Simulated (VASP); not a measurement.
# A VASP study of Cu2O (Cuprite) (PBEsol): structure first, properties next, part 4 of 7

What structure and properties does PBEsol give Cu2O (Cuprite), and how near are they to the measured ones? The start is a cell from a database of measured crystal structures.

VASP 6.6.1, plane waves and PAW; the level of theory is named at each step.

So far, least gap on mesh and path (eV): step 5 (bands along the symmetry lines (PBEsol)) 0.549. The relaxed cell has a = 4.233 Å (conventional setting).

### 7. Zone-centre phonons (PBEsol)

Level of this step: PBEsol; plane waves and PAW (Cu, O) (VASP).

Zone-centre modes test whether the atoms sit at a minimum within this cell. IBRION = 8 takes the force constants from linear response, which needs tightly converged orbitals.

INCAR reads:

```
SYSTEM = Cu2O
PREC = Accurate
ENCUT = 520
EDIFF = 1E-08
NELM = 100
ISMEAR = 0
SIGMA = 0.05
LREAL = .FALSE.
ALGO = Normal
GGA = PS
NBANDS = 34
LASPH = .TRUE.
LORBIT = 11
LWAVE = .FALSE.
LCHARG = .FALSE.
KPAR = 4
IBRION = 8
ISIF = 2
```

POSCAR reads:

```
Cu2O
1.0
    4.2328119204      0.0000000000      0.0000000000
    0.0000000000      4.2328119204      0.0000000000
    0.0000000000      0.0000000000      4.2328119204
Cu O
4 2
Direct
    0.2500000000      0.2500000000      0.2500000000
    0.2500000000      0.7500000000      0.7500000000
    0.7500000000      0.7500000000      0.2500000000
    0.7500000000      0.2500000000      0.7500000000
    0.0000000000      0.0000000000      0.0000000000
    0.5000000000      0.5000000000      0.5000000000
```

KPOINTS reads:

```
Automatic mesh
0
Gamma
5 5 5
0 0 0
```

The projector-augmented-wave data sets are Cu and O (PBE family, release 64).

Command:

```console
$ mpirun -np 4 vasp_std
```

Output:

```text
[... set-up lines as in an earlier step ...]
 entering main loop
       N       E                     dE             d eps       ncg     rms          rms(c)
[... 13 cycles as in an earlier step ...]
DAV:  14    -0.299633283778E+02    0.32307E-05   -0.21332E-05   958   0.997E-02    0.453E-03
DAV:  15    -0.299633281442E+02    0.23361E-06   -0.11413E-06  1016   0.160E-02    0.231E-03
DAV:  16    -0.299633281194E+02    0.24862E-07   -0.45369E-07   956   0.499E-03    0.236E-04
DAV:  17    -0.299633281275E+02   -0.81645E-08   -0.36943E-08   618   0.180E-03
   1 F= -.29963328E+02 E0= -.29963328E+02  d E =-.382160E-11
 Linear response reoptimize wavefunctions to high precision
DAV:   1    -0.299633281442E+02   -0.16692E-07   -0.20744E-09   432   0.574E-04
DAV:   2    -0.299633281445E+02   -0.25830E-09   -0.18098E-09   416   0.427E-04
DAV:   3    -0.299633281443E+02    0.13733E-09   -0.58795E-10   400   0.215E-04
 Linear response DOF=           2
 Linear response progress:
  Degree of freedom:   1/  2
       N       E                     dE             d eps       ncg     rms          rms(c)
RMM:   1    -0.249223615870E+00   -0.24922E+00   -0.31335E-01  4120   0.665E+00
RMM:   2    -0.243189095686E+00    0.60345E-02   -0.12502E-02  3366   0.130E+00    0.159E-01
RMM:   3    -0.243626577184E+00   -0.43748E-03   -0.30798E-03  3988   0.361E-01    0.999E-02
RMM:   4    -0.243961881419E+00   -0.33530E-03   -0.40264E-04  3989   0.139E-01    0.139E-02
RMM:   5    -0.243929643744E+00    0.32238E-04   -0.29923E-05  4073   0.310E-02    0.691E-03
RMM:   6    -0.243932100336E+00   -0.24566E-05   -0.16590E-06  3664   0.935E-03    0.377E-03
RMM:   7    -0.243933853132E+00   -0.17528E-05    0.15309E-07  3439   0.962E-03    0.211E-03
RMM:   8    -0.243932936668E+00    0.91646E-06   -0.43034E-07  3461   0.592E-03    0.464E-04
RMM:   9    -0.243928795911E+00    0.41408E-05    0.73933E-09  4236   0.221E-03    0.249E-04
RMM:  10    -0.243927500544E+00    0.12954E-05    0.14367E-07  3862   0.775E-04    0.139E-04
RMM:  11    -0.243926570727E+00    0.92982E-06    0.16152E-07  4175   0.474E-04    0.546E-05
RMM:  12    -0.243926570784E+00   -0.56824E-10    0.15197E-07  3876   0.437E-04    0.346E-05
RMM:  13    -0.243926443539E+00    0.12724E-06    0.11989E-07  4600   0.399E-04    0.653E-06
RMM:  14    -0.243926438563E+00    0.49762E-08    0.50033E-08  4477   0.365E-04    0.417E-06
 first order change of Fermi-energy  -0.11239E-03
 force on displaced ion       1 direction 1 : -10.079  -8.391  -8.391
 Linear response progress:
  Degree of freedom:   2/  2
       N       E                     dE             d eps       ncg     rms          rms(c)
RMM:   1    -0.374378661537E+00   -0.37438E+00    0.42937E-01  3908   0.494E+00
RMM:   2    -0.361980119787E+00    0.12399E-01   -0.23216E-02  2117   0.182E+00    0.143E-01
RMM:   3    -0.364124463942E+00   -0.21443E-02   -0.91312E-03  2594   0.606E-01    0.745E-02
RMM:   4    -0.364609038198E+00   -0.48457E-03   -0.99122E-04  2283   0.334E-01    0.828E-02
RMM:   5    -0.365284219313E+00   -0.67518E-03   -0.35548E-04  2290   0.189E-01    0.171E-02
RMM:   6    -0.365353700697E+00   -0.69481E-04   -0.18961E-04  2950   0.689E-02    0.802E-03
RMM:   7    -0.365322486299E+00    0.31214E-04   -0.68660E-06  2741   0.156E-02    0.678E-03
RMM:   8    -0.365310090260E+00    0.12396E-04   -0.17776E-06  2858   0.865E-03    0.141E-03
RMM:   9    -0.365295613128E+00    0.14477E-04   -0.77779E-07  2897   0.366E-03    0.468E-04
RMM:  10    -0.365292039663E+00    0.35735E-05   -0.18162E-07  2972   0.171E-03    0.282E-04
RMM:  11    -0.365290806184E+00    0.12335E-05   -0.14327E-07  2592   0.105E-03    0.144E-04
RMM:  12    -0.365290708121E+00    0.98063E-07    0.46939E-08  2787   0.820E-04    0.539E-05
RMM:  13    -0.365290797023E+00   -0.88902E-07   -0.17388E-08  3141   0.762E-04    0.173E-05
RMM:  14    -0.365290787530E+00    0.94929E-08    0.93431E-08  3174   0.699E-04    0.163E-05
 first order change of Fermi-energy   0.28828E-04
 force on displaced ion       5 direction 1 : -17.987  -0.000   0.000
 Linear response finished
```

Wall time 43 s (4 MPI ranks of Intel Xeon 6975P-C (Granite Rapids), shared host); peak memory 1.3 GiB.

From OUTCAR (step 7):

```text
   NELECT =      56.0000    total number of electrons

  Total       -0.0207510     -0.0207510     -0.0207510     -0.0000000     -0.0000000      0.0000000
  in kB       -0.4383929     -0.4383929     -0.4383929     -0.0000000     -0.0000000      0.0000000
  external PRESSURE =      -0.4383929 kB  Pullay stress =       0.0000000 kB

 POSITION                                       TOTAL-FORCE (eV/Angst)
 -----------------------------------------------------------------------------------
      1.05820      1.05820      1.05820         0.000000     -0.000000      0.000000
      1.05820      3.17461      3.17461         0.000000     -0.000000     -0.000000
      3.17461      3.17461      1.05820        -0.000000      0.000000     -0.000000
      3.17461      1.05820      3.17461         0.000000     -0.000000     -0.000000
      0.00000      0.00000      0.00000         0.000000      0.000000      0.000000
      2.11641      2.11641      2.11641         0.000000      0.000000      0.000000
 -----------------------------------------------------------------------------------
    total drift:                               -0.000000      0.000000      0.000000

 Eigenvectors and eigenvalues of the dynamical matrix
 ----------------------------------------------------

   1 f  =   19.568040 THz   122.949621 2PiTHz  652.719552 cm-1    80.926874 meV
             X         Y         Z           dx          dy          dz
      1.058203  1.058203  1.058203     0.096733    0.124870    0.101644
      1.058203  3.174609  3.174609    -0.161054    0.179370    0.156144
      3.174609  3.174609  1.058203     0.096733    0.124870   -0.101644
      3.174609  1.058203  3.174609    -0.161054    0.179370   -0.156144
      0.000000  0.000000  0.000000     0.127879   -0.604874   -0.000000
      2.116406  2.116406  2.116406     0.127879   -0.604874   -0.000000

   2 f  =   19.568040 THz   122.949621 2PiTHz  652.719552 cm-1    80.926874 meV
             X         Y         Z           dx          dy          dz
      1.058203  1.058203  1.058203    -0.131743   -0.131743   -0.155483
      1.058203  3.174609  3.174609     0.131743   -0.131743   -0.155483
      3.174609  3.174609  1.058203     0.131743    0.131743   -0.155483
      3.174609  1.058203  3.174609    -0.131743    0.131743   -0.155483
      0.000000  0.000000  0.000000     0.000000   -0.000000    0.618244
      2.116406  2.116406  2.116406     0.000000   -0.000000    0.618244

   3 f  =   19.568040 THz   122.949621 2PiTHz  652.719552 cm-1    80.926874 meV
             X         Y         Z           dx          dy          dz
      1.058203  1.058203  1.058203    -0.179370   -0.161054   -0.156144
      1.058203  3.174609  3.174609    -0.124870    0.096733    0.101644
      3.174609  3.174609  1.058203    -0.179370   -0.161054    0.156144
      3.174609  1.058203  3.174609    -0.124870    0.096733   -0.101644
      0.000000  0.000000  0.000000     0.604874    0.127879    0.000000
      2.116406  2.116406  2.116406     0.604874    0.127879    0.000000

   4 f  =   15.951385 THz   100.225507 2PiTHz  532.080927 cm-1    65.969598 meV
             X         Y         Z           dx          dy          dz
      1.058203  1.058203  1.058203     0.000000    0.000000    0.000000
      1.058203  3.174609  3.174609    -0.000000    0.000000    0.000000
      3.174609  3.174609  1.058203    -0.000000   -0.000000   -0.000000
      3.174609  1.058203  3.174609     0.000000   -0.000000    0.000000
      0.000000  0.000000  0.000000     0.049322   -0.053393   -0.703361
      2.116406  2.116406  2.116406    -0.049322    0.053393    0.703361

   5 f  =   15.951385 THz   100.225507 2PiTHz  532.080927 cm-1    65.969598 meV
             X         Y         Z           dx          dy          dz
      1.058203  1.058203  1.058203    -0.000000   -0.000000   -0.000000
      1.058203  3.174609  3.174609     0.000000   -0.000000   -0.000000
      3.174609  3.174609  1.058203    -0.000000   -0.000000    0.000000
[...]
1.058203  3.174609  3.174609    -0.288675    0.288675    0.288675
      3.174609  3.174609  1.058203     0.288675    0.288675   -0.288675
      3.174609  1.058203  3.174609     0.288675   -0.288675    0.288675
      0.000000  0.000000  0.000000    -0.000000    0.000000   -0.000000
      2.116406  2.116406  2.116406     0.000000    0.000000    0.000000

   8 f  =    4.374560 THz    27.486173 2PiTHz  145.919626 cm-1    18.091720 meV
             X         Y         Z           dx          dy          dz
      1.058203  1.058203  1.058203     0.421265    0.128387    0.316206
      1.058203  3.174609  3.174609    -0.440856    0.029477    0.217296
      3.174609  3.174609  1.058203     0.146973   -0.145905   -0.370533
      3.174609  1.058203  3.174609    -0.166564   -0.244815   -0.271624
      0.000000  0.000000  0.000000     0.037227    0.221243    0.103236
      2.116406  2.116406  2.116406     0.037227    0.221243    0.103236

   9 f  =    4.374560 THz    27.486173 2PiTHz  145.919626 cm-1    18.091720 meV
             X         Y         Z           dx          dy          dz
      1.058203  1.058203  1.058203     0.167045   -0.216068   -0.325598
      1.058203  3.174609  3.174609    -0.043073    0.409849    0.300319
      3.174609  3.174609  1.058203    -0.029436   -0.412549    0.286682
      3.174609  1.058203  3.174609     0.153409    0.213367   -0.339235
      0.000000  0.000000  0.000000    -0.235578    0.005132    0.073950
      2.116406  2.116406  2.116406    -0.235578    0.005132    0.073950

  10 f  =    4.374560 THz    27.486173 2PiTHz  145.919626 cm-1    18.091720 meV
             X         Y         Z           dx          dy          dz
      1.058203  1.058203  1.058203    -0.118892   -0.395393    0.116206
      1.058203  3.174609  3.174609     0.152626   -0.225076    0.286523
      3.174609  3.174609  1.058203     0.443888    0.167387   -0.004739
      3.174609  1.058203  3.174609    -0.410154    0.337704   -0.175055
      0.000000  0.000000  0.000000    -0.064103    0.109623   -0.211815
      2.116406  2.116406  2.116406    -0.064103    0.109623   -0.211815

  11 f  =    2.562696 THz    16.101895 2PiTHz   85.482343 cm-1    10.598455 meV
             X         Y         Z           dx          dy          dz
      1.058203  1.058203  1.058203    -0.408199    0.209587    0.198613
      1.058203  3.174609  3.174609    -0.408199   -0.209587   -0.198613
      3.174609  3.174609  1.058203     0.408199   -0.209587    0.198613
      3.174609  1.058203  3.174609     0.408199    0.209587   -0.198613
      0.000000  0.000000  0.000000    -0.000000    0.000000   -0.000000
      2.116406  2.116406  2.116406    -0.000000    0.000000   -0.000000

  12 f  =    2.562696 THz    16.101895 2PiTHz   85.482343 cm-1    10.598455 meV
             X         Y         Z           dx          dy          dz
      1.058203  1.058203  1.058203    -0.006336   -0.350343    0.356679
      1.058203  3.174609  3.174609    -0.006336    0.350343   -0.356679
      3.174609  3.174609  1.058203     0.006336    0.350343    0.356679
      3.174609  1.058203  3.174609     0.006336   -0.350343   -0.356679
      0.000000  0.000000  0.000000    -0.000000    0.000000   -0.000000
      2.116406  2.116406  2.116406    -0.000000    0.000000   -0.000000

  13 f  =    2.114616 THz    13.286523 2PiTHz   70.535993 cm-1     8.745345 meV
             X         Y         Z           dx          dy          dz
      1.058203  1.058203  1.058203     0.313671    0.162962   -0.476633
      1.058203  3.174609  3.174609    -0.313671   -0.364263    0.050592
      3.174609  3.174609  1.058203     0.112370    0.364263    0.476633
      3.174609  1.058203  3.174609    -0.112370   -0.162962   -0.050592
      0.000000  0.000000  0.000000     0.000000    0.000000   -0.000000
      2.116406  2.116406  2.116406     0.000000    0.000000   -0.000000
    [... 43 further lines ...]
      0.000000  0.000000  0.000000     0.195954   -0.135212    0.010106
      2.116406  2.116406  2.116406     0.195954   -0.135212    0.010106

 ELASTIC MODULI CONTR FROM IONIC RELAXATION (kBar)
 Direction    XX          YY          ZZ          XY          YZ          ZX
 --------------------------------------------------------------------------------
 XX          -0.0000      0.0000      0.0000      0.0000      0.0000      0.0000
 YY           0.0000     -0.0000      0.0000      0.0000      0.0000      0.0000
 ZZ           0.0000      0.0000     -0.0000      0.0000      0.0000     -0.0000
 XY           0.0000      0.0000      0.0000   -692.6783     -0.0000      0.0000
 YZ           0.0000      0.0000      0.0000     -0.0000   -692.6783     -0.0000
 ZX           0.0000      0.0000      0.0000      0.0000     -0.0000   -692.6783
 --------------------------------------------------------------------------------

[... 9 parts as in an earlier step ...]

[... 2 further parts left out ...]
```

Energies printed during the response cycles are not total energies of the cell.

Numbers from this step:

* bands: 34
* irreducible k-points: 10
* pressure of the cell: -0.04384 GPa
* largest force of the cell: 0 eV/Å
* Fermi energy: 5.045 eV

Transverse limit, no LO-TO splitting. Modes at Γ, with each element's share of the kinetic energy:

```csv
mode,frequency (cm⁻¹),symmetry,Cu %,O %
1,-0.9,acoustic,89,11
2,-0.9,acoustic,89,11
3,-0.9,acoustic,89,11
4,70.5,T2u,100,0
5,70.5,T2u,100,0
6,70.5,T2u,100,0
7,85.5,Eu,100,0
8,85.5,Eu,100,0
9,145.9,T1u,88,12
10,145.9,T1u,88,12
11,145.9,T1u,88,12
12,361.8,A2u,100,0
13,532.1,T2g,0,100
14,532.1,T2g,0,100
15,532.1,T2g,0,100
16,652.7,T1u,24,76
17,652.7,T1u,24,76
18,652.7,T1u,24,76
```

Displacements in mode 4 (70.5 cm⁻¹), the largest set to 1:
```
Cu1 -0.76  0.77 -0.01
Cu2  0.76 -0.24  1.00
Cu3 -0.23  0.24  0.01
Cu4  0.23 -0.77 -1.00
O5   0.00  0.00  0.00
O6   0.00  0.00  0.00
```

Displacements in mode 11 (145.9 cm⁻¹), the largest set to 1:
```
Cu1  0.96  0.29  0.72
Cu2 -1.00  0.07  0.49
Cu3  0.33 -0.33 -0.84
Cu4 -0.38 -0.56 -0.62
O5   0.17  1.00  0.47
O6   0.17  1.00  0.47
```

The three acoustic modes lie within 0.9 cm⁻¹ of zero, and all others are real. By the characters of their eigenvectors the optical modes sort into (cm⁻¹) Raman active: T2g 532; infrared active: T1u 146, T1u 653; silent: T2u 71, Eu 85, A2u 362. With a centre of inversion no mode is active in both.

(Continued in part 5 of 7.)

[Lines on the potential files, build, host, timing and source positions are cut from VASP's logs without a mark.]

[Logs are printed without paths, hosts, clocks, repeated set-up lines and the standing remarks that a program may print on its own settings, such as how far it seeks lower states.]

[Hosts, paths, dates, database ids (printed as entryN), source tags and the programs' standing remarks are cut or masked in the printed files.]

[A measured line is paired with the nearest computed mode of its activity, which favours agreement.]

[In band tables of VASP the shares of atoms and orbitals are scaled to a sum of 1 inside the atoms' spheres.]
